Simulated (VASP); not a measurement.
# ZnWO4 (P1) in VASP: single point with PBEsol

Aim: the single point of ZnWO4 with PBEsol.

All numbers are computed with VASP 6.6.1; they aren't measurements. Logs are shortened: lines on timing, memory, paths and dates and some standing lists are left out, and cuts for length are marked.

## 1. The cell of the first run

The typed cell holds 12 atoms: a = 4.699 Å, b = 5.729 Å, c = 4.937 Å, α = 90.00°, β = 90.61°, γ = 90.00°.

## 2. Single point, PBEsol (atoms moved at random)

The input, INCAR:

```
SYSTEM = ZnWO4
PREC = Accurate
ENCUT = 520
EDIFF = 1E-6
ISMEAR = -1
SIGMA = 0.05
LREAL = .False.
LASPH = .True.
NELM = 80
ALGO = Normal
ISIF = 2
LWAVE = .False.
LCHARG = .False.
GGA = PS
NBANDS = 62
```

The input, KPOINTS:

```
Automatic mesh
0
Gamma
  6 5 6
  0 0 0
```

The input, POSCAR:

```
ZnWO4
1.0
    4.6986000000      0.0000000000      0.0000000000
    0.0000000000      5.7293000000      0.0000000000
   -0.0529884090      0.0000000000      4.9364156144
W Zn O
2 2 8
Direct
   -0.0112810000      0.8097660000      0.7511580000
   -0.0047510000      0.1883490000      0.2521940000
    0.5035540000      0.3115720000      0.7445140000
    0.4950740000      0.6811660000      0.2417740000
    0.2509340000      0.6199030000      0.8930840000
    0.7310300000      0.6166910000      0.5958910000
    0.7425750000      0.3779270000      0.0965740000
    0.2652520000      0.3719240000      0.3989060000
    0.2205750000      0.8911910000      0.4407290000
    0.7815520000      0.8893320000      0.0696180000
    0.7750210000      0.1087620000      0.5548340000
    0.2323780000      0.1035780000      0.9367740000
```

Potentials or basis: VASP PAW PBE potentials, release 64 (W_sv, Zn, O).

The run is started by

```
> cat potpaw_PBE.64/W_sv/POTCAR potpaw_PBE.64/Zn/POTCAR potpaw_PBE.64/O/POTCAR > POTCAR
> mpirun -np 1 vasp_std > vasp.out
```

OUTCAR:

```text
SYSTEM = ZnWO4
   PREC = Accurate
   ENCUT = 520
   EDIFF = 1E-6
   ISMEAR = -1
   LREAL = .False.
   LASPH = .True.
   NELM = 80
   ISIF = 2
   GGA = PS

 ion  position               nearest neighbor table
   1  0.989  0.810  0.751-   5 1.78   6 1.80  10 1.91   9 1.95  11 2.20  12 2.23   2 3.28   2 3.29

   2  0.995  0.188  0.252-   7 1.78   8 1.79  11 1.88  12 1.98  10 2.18   9 2.21   1 3.28   1 3.29

   3  0.504  0.312  0.745-  11 1.97  12 1.99   8 2.06   7 2.09   6 2.18   5 2.26
   4  0.495  0.681  0.242-  10 2.00   9 2.03   5 2.09   6 2.09   7 2.21   8 2.22
   5  0.251  0.620  0.893-   1 1.78   4 2.09   3 2.26
   6  0.731  0.617  0.596-   1 1.80   4 2.09   3 2.18
   7  0.743  0.378  0.097-   2 1.78   3 2.09   4 2.21
   8  0.265  0.372  0.399-   2 1.79   3 2.06   4 2.22
   9  0.221  0.891  0.441-   1 1.95   4 2.03   2 2.21
  10  0.782  0.889  0.070-   1 1.91   4 2.00   2 2.18
  11  0.775  0.109  0.555-   2 1.88   3 1.97   1 2.20
  12  0.232  0.104  0.937-   2 1.98   3 1.99   1 2.23

  LATTYP: Found a simple monoclinic cell.
 ALAT       =     4.6986000000
 B/A-ratio  =     1.2193632146
 C/A-ratio  =     1.0506746690
 COS(beta)  =    -0.0107335688

  Lattice vectors:

 A1 = (   4.6986000000,   0.0000000000,   0.0000000000)
 A2 = (   0.0000000000,   5.7293000000,   0.0000000000)
 A3 = (  -0.0529884090,   0.0000000000,   4.9364156144)

Analysis of symmetry for initial positions (statically):
=====================================================================
 Subroutine PRICEL returns:
 Original cell was already a primitive cell.

 Routine SETGRP: Setting up the symmetry group for a
 simple monoclinic supercell.

 Subroutine GETGRP returns: Found  1 space group operations
 (whereof  1 operations were pure point group operations)
 out of a pool of  4 trial point group operations.

The static configuration has the point symmetry C_1 .

Analysis of symmetry for dynamics (positions and initial velocities):
=====================================================================
 Subroutine PRICEL returns:
 Original cell was already a primitive cell.

 Routine SETGRP: Setting up the symmetry group for a
 simple monoclinic supercell.

 Subroutine GETGRP returns: Found  1 space group operations
 (whereof  1 operations were pure point group operations)
 out of a pool of  4 trial point group operations.

The dynamic configuration has the point symmetry C_1 .

 Subroutine INISYM returns: Found  1 space group operations
 (whereof  1 operations are pure point group operations),
 and found     1 'primitive' translations

----------------------------------------------------------------------------------------

                                     Primitive cell

  volume of cell :     132.8868

  direct lattice vectors                    reciprocal lattice vectors
     4.698600000  0.000000000  0.000000000     0.212829353  0.000000000  0.002284550
     0.000000000  5.729300000  0.000000000     0.000000000  0.174541392  0.000000000
    -0.052988409  0.000000000  4.936415614     0.000000000  0.000000000  0.202576136

  length of vectors
     4.698600000  5.729300000  4.936700000     0.212841614  0.174541392  0.202576136

  position of ions in fractional coordinates (direct lattice)
     0.988719000  0.809766000  0.751158000
     0.995249000  0.188349000  0.252194000
     0.503554000  0.311572000  0.744514000
     0.495074000  0.681166000  0.241774000
     0.250934000  0.619903000  0.893084000
     0.731030000  0.616691000  0.595891000
     0.742575000  0.377927000  0.096574000
     0.265252000  0.371924000  0.398906000
     0.220575000  0.891191000  0.440729000
     0.781552000  0.889332000  0.069618000
     0.775021000  0.108762000  0.554834000
     0.232378000  0.103578000  0.936774000

  ion indices of the primitive-cell ions
   primitive index   ion index
                 1           1
                 2           2
                 3           3
                 4           4
                 5           5
                 6           6
                 7           7
                 8           8
                 9           9
                10          10
                11          11
                12          12

----------------------------------------------------------------------------------------

 KPOINTS: Automatic mesh

Automatic generation of k-mesh.
 Grid dimensions read from file:
 generate k-points for:    6    5    6

 Generating k-lattice:

  Cartesian coordinates                     Fractional coordinates (reciprocal lattice)
     0.035471559  0.000000000  0.000380758     0.166666667  0.000000000 -0.000000000
     0.000000000  0.034908278  0.000000000     0.000000000  0.200000000  0.000000000
     0.000000000  0.000000000  0.033762689     0.000000000  0.000000000  0.166666667

  Length of vectors
     0.035473602  0.034908278  0.033762689

  Shift w.r.t. Gamma in fractional coordinates (k-lattice)
     0.000000000  0.000000000  0.000000000

 Subroutine IBZKPT returns following result:
 ===========================================

 Found     92 irreducible k-points:

 Following reciprocal coordinates:
            Coordinates               Weight
  0.000000  0.000000  0.000000      1.000000
  0.166667  0.000000  0.000000      2.000000
  0.333333  0.000000  0.000000      2.000000
  0.500000  0.000000  0.000000      1.000000
  0.000000  0.200000  0.000000      2.000000
  0.166667  0.200000  0.000000      2.000000
[... 16 lines left out ...]
  0.000000  0.200000  0.166667      2.000000
  0.000000  0.200000 -0.166667      2.000000
 [... further k-points ...]
   k-points           NKPTS =     92   k-points in BZ     NKDIM =     92   number of bands    NBANDS=     62
   number of dos      NEDOS =    301   number of ions     NIONS =     12
   total plane-waves  NPLWV =  69120
   dimension x,y,z NGX =    36 NGY =   48 NGZ =   40
   dimension x,y,z NGXF=    72 NGYF=   96 NGZF=   80
   ions per type =               2   2   8
   NGX,Y,Z   is equivalent  to a cutoff of  12.74, 13.93, 13.47 a.u.
   NGXF,Y,Z  is equivalent  to a cutoff of  25.48, 27.86, 26.94 a.u.
 SYSTEM =  ZnWO4
   PREC   = accura    normal or accurate (medium, high low for compatibility)
   ISTART =      0    job   : 0-new  1-cont  2-samecut
   ICHARG =      2    charge: 1-file 2-atom 10-const
   ISPIN  =      1    spin polarized calculation?
   LNONCOLLINEAR =      F non collinear calculations
   LSORBIT =      F    spin-orbit coupling
   LASPH  =      T    aspherical Exc in radial PAW
   ENCUT  =  520.0 eV  38.22 Ry    6.18 a.u.   8.74 10.65  9.18*2*pi/ulx,y,z
   NELM   =     80;   NELMIN=  2; NELMDL= -5     # of ELM steps
   EDIFF  = 0.1E-05   stopping-criterion for ELM
   LREAL  =      F    real-space projection
   EDIFFG = 0.1E-04   stopping-criterion for IOM
   NSW    =      0    number of steps for IOM
   IBRION =     -1    ionic relax: 0-MD 1-quasi-New 2-CG
   NFREE  =      0    steps in history (QN), initial steepest desc. (CG)
   ISIF   =      2    stress and relaxation
   ISYM   =      2    0-nonsym 1-usesym 2-fastsym
   POTIM  = 0.5000    time-step for ionic-motion
   TEBEG  =    0.0;   TEEND  =   0.0 temperature during run
   PSTRESS=    0.0 pullay stress
   NELECT =     100.0000    total number of electrons
   NUPDOWN=      -1.0000    fix difference up-down
   EMIN   =  10.00;   EMAX   =-10.00  energy-range for DOS
   EFERMI =   0.00;   METHOD = LEGACY
   ISMEAR =    -1;   SIGMA  =   0.05  broadening in eV -4-tet -1-fermi 0-gaus
   EFERMI_NEDOS =   21; number of points for ismear=-14 and -15
   IALGO  =     38    algorithm
   IMIX   =      4    mixing-type and parameters
     AMIX     =   0.40;   BMIX     =  1.00
     AMIX_MAG =   1.60;   BMIX_MAG =  1.00
  volume/ion in A,a.u.               =      11.07        74.73
  Fermi-wavevector in a.u.,A,eV,Ry     =   1.489067  2.813929 30.168478  2.217321
  Thomas-Fermi vector in A             =   2.602022
   LORBIT       =      0    0 simple, 1 ext, 2 COOP (PROOUT), +10 PAW based schemes
   GGA     = PS    functional components
   LHFCALC =     F    Hartree Fock is set to
   AEXX    =    0.0000 exact exchange contribution
   IVDW    =     0    specifies the selected vdW correction
   LEPSILON=     F    determine dielectric tensor
   LRPA    =     F    only Hartree local field effects (RPA)
 non-spin polarized calculation
  energy-cutoff  :      520.00
  volume of cell :      132.89
 maximum number of plane-waves:      3601
   NGX = 17   NGY = 21   NGZ = 19

 number of electron     100.0000000 magnetization

 number of electron      99.9999997 magnetization

 Free energy of the ion-electron system (eV)
  ---------------------------------------------------
  ext. energy  EPLUGINS =         0.00000000
  ---------------------------------------------------
  free energy    TOTEN  =       -95.61127937 eV

  energy without entropy =      -95.61127937  energy(sigma->0) =      -95.61127937

 E-fermi :   3.9494     XC(G=0): -11.6429

 val. band max:        2.7007819221   @ k =   0.0000   0.4000   0.0000
 cond. band min:       5.4855007218   @ k =   0.0000   0.4000   0.0000
 fundamental gap:      2.7847187997
 Fermi energy:         3.9493688878

 k-point     1 :       0.0000    0.0000    0.0000
  band No.  band energies     occupation
      1     -71.5985      2.00000
      2     -71.5663      2.00000
      3     -35.9617      2.00000
      4     -35.9251      2.00000
      5     -35.8996      2.00000
      6     -35.8392      2.00000
[... 54 lines left out ...]
     61      10.7547      0.00000
     62      12.0232      0.00000

 k-point     2 :       0.1667    0.0000    0.0000
  band No.  band energies     occupation
      1     -71.5985      2.00000
      2     -71.5663      2.00000
      3     -35.9617      2.00000
      4     -35.9254      2.00000
      5     -35.8996      2.00000
      6     -35.8392      2.00000
[... 54 lines left out ...]
     61      10.9852      0.00000
     62      11.7553      0.00000

 k-point     3 :       0.3333    0.0000    0.0000
  band No.  band energies     occupation
      1     -71.5985      2.00000
      2     -71.5663      2.00000
      3     -35.9619      2.00000
      4     -35.9260      2.00000
      5     -35.8998      2.00000
      6     -35.8393      2.00000
[... 1354 lines left out ...]
     61      11.0245      0.00000
     62      11.9439      0.00000

 k-point    24 :       0.0000    0.2000   -0.1667
  band No.  band energies     occupation
      1     -71.5984      2.00000
      2     -71.5663      2.00000
      3     -35.9614      2.00000
      4     -35.9250      2.00000
      5     -35.8988      2.00000
      6     -35.8470      2.00000
[... 54 lines left out ...]
     61      11.1084      0.00000
     62      11.9287      0.00000

 [... further k-points ...]

------------------------ aborting loop because EDIFF is reached ----------------------------------------

  FORCE on cell =-STRESS in cart. coord.  units (eV):
  Direction    XX          YY          ZZ          XY          YZ          ZX
  --------------------------------------------------------------------------------------
  -------------------------------------------------------------------------------------
  Total       -2.3991309     -1.4113358     -2.2727684     -1.2398405     -0.4898962      1.6089196
  in kB      -28.9256260    -17.0160671    -27.4021103    -14.9483984     -5.9065366     19.3982772
  external PRESSURE =     -24.4479345 kB  Pullay stress =       0.0000000 kB

 VOLUME and BASIS-vectors are now :
 -----------------------------------------------------------------------------
  energy-cutoff  :      520.00
  volume of cell :      132.89
      direct lattice vectors                 reciprocal lattice vectors
     4.698600000  0.000000000  0.000000000     0.212829353  0.000000000  0.002284550
     0.000000000  5.729300000  0.000000000     0.000000000  0.174541392  0.000000000
    -0.052988409  0.000000000  4.936415614     0.000000000  0.000000000  0.202576136

 POSITION                                       TOTAL-FORCE (eV/Angst)
 -----------------------------------------------------------------------------------
      4.60579      4.63939      3.70803         0.855521      1.253447     -0.672805
      4.66291      1.07911      1.24493         1.629394     -1.738396     -0.813291
      2.32655      1.78509      3.67523        -0.375178      0.170315      0.196424
      2.31334      3.90260      1.19350        -0.277369     -0.014990      0.256704
      1.13172      3.55161      4.40863         0.118484     -0.346597      0.392992
      3.40324      3.53321      2.94157         0.278403      0.184638      0.063901
      3.48395      2.16526      0.47673        -0.339720      0.516134     -0.414450
      1.22518      2.13086      1.96917        -0.319018      0.334825      0.003633
      1.01304      5.10590      2.17562        -0.931437      0.088064      0.226959
      3.66851      5.09525      0.34366         0.444836      0.385271     -0.414351
      3.61211      0.62313      2.73889         0.456356     -0.592128      0.561458
      1.04221      0.59343      4.62431        -1.540273     -0.240582      0.612827
 -----------------------------------------------------------------------------------
    total drift:                               -0.000396     -0.000585     -0.000223

  FREE ENERGIE OF THE ION-ELECTRON SYSTEM (eV)
  ---------------------------------------------------
  free  energy   TOTEN  =       -95.6112793686 eV

  energy  without entropy=      -95.6112793686  energy(sigma->0) =      -95.61127937
```

It took 18 min on 1 thread of Oxide Virtual Turin-like, shared host; peak memory 0.63 GiB.

Results:

```yaml
Free_energy: -95.6113 eV
Pressure: -2.4 GPa
Largest_force: 2.518 eV/Å
Band_gap_on_the_k_mesh: 2.78 eV
```

Forces on the atoms (eV/Å):
```
W    0.856  1.253 -0.673
W    1.629 -1.738 -0.813
Zn  -0.375  0.170  0.196
Zn  -0.277 -0.015  0.257
O    0.118 -0.347  0.393
O    0.278  0.185  0.064
O   -0.340  0.516 -0.414
O   -0.319  0.335  0.004
O   -0.931  0.088  0.227
O    0.445  0.385 -0.414
O    0.456 -0.592  0.561
O   -1.540 -0.241  0.613
```

Caveat: the cell differs from its parent crystal (atoms moved at random); the PAW data sets were made with another functional, which shifts forces and pressure a little; spin-orbit coupling is left out, which moves the levels of the heavy elements.
